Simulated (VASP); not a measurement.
# VASP on TlCrF3: levels and jobs varied, part 2 of 7

Aim: see what TlCrF3 gives as the level of theory, the job and the settings change. The cell is invented: it takes the structure of a Materials Project entry for KCrF3 (space group 123 there), with some of its atoms replaced by other elements, volume scaled by an estimate. It may not be a known or stable phase.

VASP 6.6.1, plane waves and PAW; the level of theory is named at each step.

Still holding for the runs below: The cell holds one magnetic atom, so no antiferromagnetic order fits into it. The k-mesh is coarse for a metal. Oxides and halides of Cr are often magnetic insulators, and a metal at this level, without U or exact exchange, may be an artefact.

So far. Step 2 (Rough relaxation of the start cell): It ends with forces that vanish by symmetry and a pressure of 0.37 GPa.

### Step 3. Second relaxation

Level of this step: PBE, spin-polarised from a ferromagnetic start (one magnetic atom a cell); plane waves and PAW (Tl_d, Cr_pv, F); invented cell (VASP).

The basis stayed that of the start cell while the cell moved. A rerun from the cell reached resets it; the error of the finite cutoff stays.

INCAR reads:

```
SYSTEM = TlCrF3
PREC = Normal
ENCUT = 520
EDIFF = 1E-05
NELM = 60
ISMEAR = -1
SIGMA = 0.05
LREAL = .FALSE.
ALGO = Fast
GGA = PE
NBANDS = 31
ISPIN = 2
MAGMOM = 0 3 0 0 0
LMAXMIX = 4
LORBIT = 11
LWAVE = .FALSE.
LCHARG = .FALSE.
KPAR = 2
IBRION = 2
NSW = 40
ISIF = 3
EDIFFG = -0.04
```

POSCAR reads:

```
TlCrF3
1.0
    4.1933905432      0.0000000000      0.0000000000
    0.0000000000      4.1933905432      0.0000000000
    0.0000000000      0.0000000000      4.3354021776
Tl Cr F
1 1 3
Direct
    0.5000000000      0.5000000000      0.5000000000
    0.0000000000      0.0000000000      0.0000000000
    0.0000000000      0.0000000000      0.5000000000
    0.0000000000      0.5000000000      0.0000000000
    0.5000000000      0.0000000000      0.0000000000
```

KPOINTS reads:

```
Automatic mesh
0
Gamma
4 4 4
0 0 0
```

Potentials, in the order of the species: Tl_d, Cr_pv and F (PBE family, release 64).

On the command line:

```
$ mpirun -np 2 vasp_std
```

The program printed:

```text
[... set-up lines as in an earlier step ...]
 entering main loop
       N       E                     dE             d eps       ncg     rms          rms(c)
DAV:   1     0.439770310155E+03    0.43977E+03   -0.25360E+04  2232   0.150E+03
DAV:   2    -0.166337956750E+01   -0.44143E+03   -0.42003E+03  2515   0.412E+02
DAV:   3    -0.300021045919E+02   -0.28339E+02   -0.28041E+02  2582   0.111E+02
DAV:   4    -0.303605841464E+02   -0.35848E+00   -0.35806E+00  2572   0.131E+01
DAV:   5    -0.303676765029E+02   -0.70924E-02   -0.70912E-02  2682   0.178E+00    0.146E+01
RMM:   6    -0.279125232561E+02    0.24552E+01   -0.17669E+01  2284   0.235E+01    0.151E+01
RMM:   7    -0.275767558588E+02    0.33577E+00   -0.18073E+00  2232   0.839E+00    0.777E+00
RMM:   8    -0.275108499227E+02    0.65906E-01   -0.25702E-01  2242   0.289E+00    0.393E+00
RMM:   9    -0.274843376114E+02    0.26512E-01   -0.13427E-01  2241   0.233E+00    0.101E+00
RMM:  10    -0.274837788505E+02    0.55876E-03   -0.35466E-02  2250   0.125E+00    0.465E-01
RMM:  11    -0.274847684652E+02   -0.98961E-03   -0.50055E-03  2297   0.507E-01    0.163E-01
RMM:  12    -0.274852721819E+02   -0.50372E-03   -0.85196E-04  2313   0.205E-01    0.106E-01
RMM:  13    -0.274852991388E+02   -0.26957E-04   -0.26289E-04  2219   0.926E-02    0.637E-02
RMM:  14    -0.274853581391E+02   -0.59000E-04   -0.76626E-05  1798   0.491E-02    0.408E-02
RMM:  15    -0.274853896055E+02   -0.31466E-04   -0.32249E-05  1571   0.352E-02    0.165E-02
RMM:  16    -0.274853939058E+02   -0.43003E-05   -0.13505E-05  1432   0.181E-02
   1 F= -.27485394E+02 E0= -.27476849E+02  d E =-.274854E+02  mag=     3.9999
 curvature:   0.00 expect dE= 0.000E+00 dE for cont linesearch  0.000E+00
 trial: gam= 0.00000 g(F)=  0.000E+00 g(S)=  0.290E-02 ort = 0.000E+00 (trialstep = 0.100E+01)
 search vector abs. value=  0.290E-02
 bond charge predicted
       N       E                     dE             d eps       ncg     rms          rms(c)
DAV:   1    -0.275262081378E+02   -0.40819E-01   -0.85306E-01  2533   0.748E+00    0.155E+00
RMM:   2    -0.274886401563E+02    0.37568E-01   -0.10562E-01  2233   0.217E+00    0.750E-01
RMM:   3    -0.274875212637E+02    0.11189E-02   -0.16102E-02  2232   0.848E-01    0.393E-01
RMM:   4    -0.274872667743E+02    0.25449E-03   -0.15983E-03  2282   0.273E-01    0.198E-01
RMM:   5    -0.274870629853E+02    0.20379E-03   -0.42359E-04  2248   0.150E-01    0.103E-01
RMM:   6    -0.274870618905E+02    0.10948E-05   -0.12992E-04  2167   0.827E-02    0.523E-02
RMM:   7    -0.274870537129E+02    0.81776E-05   -0.27239E-05  1529   0.373E-02
   2 F= -.27487054E+02 E0= -.27478294E+02  d E =-.165981E-02  mag=     4.0000
 trial-energy change:   -0.001660  1 .order   -0.001635   -0.002900   -0.000371
 step:   1.1467(harm=  1.1467)  dis= 0.00000  next Energy=   -27.487056 (dE=-0.166E-02)
 reached required accuracy - stopping structural energy minimisation
```

The job ended after 11 s (2 MPI ranks of Intel Xeon 6975P-C (Granite Rapids), shared host; peak memory 0.37 GiB; 22 s of CPU time).

From OUTCAR (step 3):

```text
  LATTYP: Found a simple tetragonal cell.
 ALAT       =     4.1933905432
 C/A-ratio  =     1.0338655875

The static configuration has the point symmetry D_4h.

 Found     18 irreducible k-points:

   dimension x,y,z NGX =    24 NGY =   24 NGZ =   24
   dimension x,y,z NGXF=    48 NGYF=   48 NGZF=   48

   ENCUT  =  520.0 eV  38.22 Ry    6.18 a.u.   7.80  7.80  8.06*2*pi/ulx,y,z

   NELECT =      46.0000    total number of electrons

 E-fermi :   5.3453

 spin component 1
 k-point     1 :       0.0000    0.0000    0.0000
  band No.  band energies     occupation
    ...
     22       3.4550      1.00000
     23       3.5370      1.00000
     24       3.5370      1.00000
     25       4.4431      1.00000
     26       4.5010      1.00000
     27       9.5472      0.00000
     28       9.6062      0.00000
     29       9.9463      0.00000
     30       9.9463      0.00000
     31      10.8231      0.00000

 k-point     2 :       0.2500    0.0000    0.0000
  band No.  band energies     occupation
    ...
     22       3.5370      1.00000
     23       3.7261      1.00000
     24       3.8062      1.00000
     25       4.4579      1.00000
     26       4.9712      0.99944
     27       7.4514      0.00000
     28       9.5348      0.00000
     29       9.8502      0.00000
     30      10.7821      0.00000
     31      10.9509      0.00000

 k-point     3 :       0.5000    0.0000    0.0000
  band No.  band energies     occupation
    ...
     22       3.5370      1.00000
     23       3.9819      1.00000
     24       4.0609      1.00000
     25       4.4505      1.00000
     26       4.8903      0.99989
     27       6.4130      0.00000
     28       9.4651      0.00000
     29       9.7534      0.00000
     30      10.8250      0.00000
     31      12.2762      0.00000

 k-point     4 :       0.2500    0.2500    0.0000
  band No.  band energies     occupation
    ...
     21       0.9431      1.00000
     22       3.7977      1.00000
     23       3.8234      1.00000
     24       3.9345      1.00000
     25       4.6324      1.00000
     26       5.4408      0.12898
     27       7.4077      0.00000
     28       8.1761      0.00000
     29       9.3943      0.00000
     30      10.8100      0.00000
    ...

  Total        0.0776129      0.0776129     -0.1562479      0.0000000      0.0000000      0.0000000
  in kB        1.6173151      1.6173151     -3.2559271      0.0000000      0.0000000      0.0000000
  external PRESSURE =      -0.0070990 kB  Pullay stress =       0.0000000 kB

  energy-cutoff  :      520.00
  volume of cell :       76.89
      direct lattice vectors                 reciprocal lattice vectors
     4.208638708  0.000000000  0.000000000     0.237606521  0.000000000  0.000000000
     0.000000000  4.208638708  0.000000000     0.000000000  0.237606521  0.000000000
     0.000000000 -0.000000000  4.340770516     0.000000000  0.000000000  0.230373846

 POSITION                                       TOTAL-FORCE (eV/Angst)
 -----------------------------------------------------------------------------------
      2.10432      2.10432      2.17039         0.000000     -0.000000      0.000000
      0.00000      0.00000      0.00000         0.000000     -0.000000      0.000000
      0.00000     -0.00000      2.17039         0.000000     -0.000000      0.000000
      0.00000      2.10432      0.00000         0.000000      0.000000      0.000000
      2.10432      0.00000      0.00000         0.000000     -0.000000      0.000000
 -----------------------------------------------------------------------------------
    total drift:                                0.000000      0.000000     -0.000000

  FREE ENERGIE OF THE ION-ELECTRON SYSTEM (eV)
  ---------------------------------------------------
  free  energy   TOTEN  =       -27.4870537129 eV

  energy  without entropy=      -27.4695334102  energy(sigma->0) =      -27.47829356

 total charge
# of ion       s       p       d       tot
------------------------------------------
    1        1.336   0.086   9.678  11.100
    2        0.160   6.142   4.089  10.392
    3        1.740   4.327   0.000   6.067
    4        1.738   4.339   0.000   6.077
    5        1.738   4.339   0.000   6.077
--------------------------------------------------
tot          6.713  19.233  13.767  39.713

 magnetization (x)
# of ion       s       p       d       tot
------------------------------------------
    1       -0.000   0.007   0.001   0.007
    2        0.029   0.019   3.648   3.696
    3        0.006   0.010   0.000   0.017
    4        0.005   0.008   0.000   0.013
    5        0.005   0.008   0.000   0.013
--------------------------------------------------
tot          0.044   0.053   3.649   3.746

[... 4 parts as in an earlier step ...]

[... 10 further parts left out ...]
```

Step by step:

```tsv
step	energy less that of the first step (eV)	largest force (eV/Å)	pressure (GPa)	volume (Å³)
1	0.0000	0.0000	0.62	76.24
2	-0.0017	0.0000	0.00	76.89
```

```tsv
conventional cell, symmetrised	before	after	change
a (Å)	4.193	4.209	+0.4 %
b (Å)	4.193	4.209	+0.4 %
c (Å)	4.335	4.341	+0.1 %
volume (Å³/atom)	15.25	15.38	+0.9 %
```

The relaxed structure:

```xyz
5
Lattice="4.2086 0.0000 0.0000 0.0000 4.2086 0.0000 0.0000 0.0000 4.3408" Properties=species:S:1:pos:R:3 pbc="T T T"
Tl    2.1043    2.1043    2.1704
Cr    0.0000    0.0000    0.0000
F     0.0000    0.0000    2.1704
F     0.0000    2.1043    0.0000
F     2.1043    0.0000    0.0000
```

This step gave:

```
free energy (TOTEN)                               : -27.49 eV
energy at zero smearing                           : -27.48 eV
Fermi energy                                      : 5.345 eV
pressure                                          : -7.10e-4 GPa
moment of the cell, from the last line of the log : 4 μB
SCF cycles over all ionic steps                   : 23
```

It ends with forces that vanish by symmetry and a pressure of 0.00 GPa.

(Part 2 of 7 ends here.)

[Lines on the potential files, build, host, timing and source positions are cut from VASP's logs without a mark.]

[Logs are printed without paths, hosts, clocks, repeated set-up lines and the standing remarks that a program may print on its own settings, such as how far it seeks lower states.]

[Hosts, paths, dates, database ids (printed as entryN), source tags and the programs' standing remarks are cut or masked in the printed files.]

[A measured line is paired with the nearest computed mode of its activity, which favours agreement.]

[In band tables of VASP the shares of atoms and orbitals are scaled to a sum of 1 inside the atoms' spheres.]
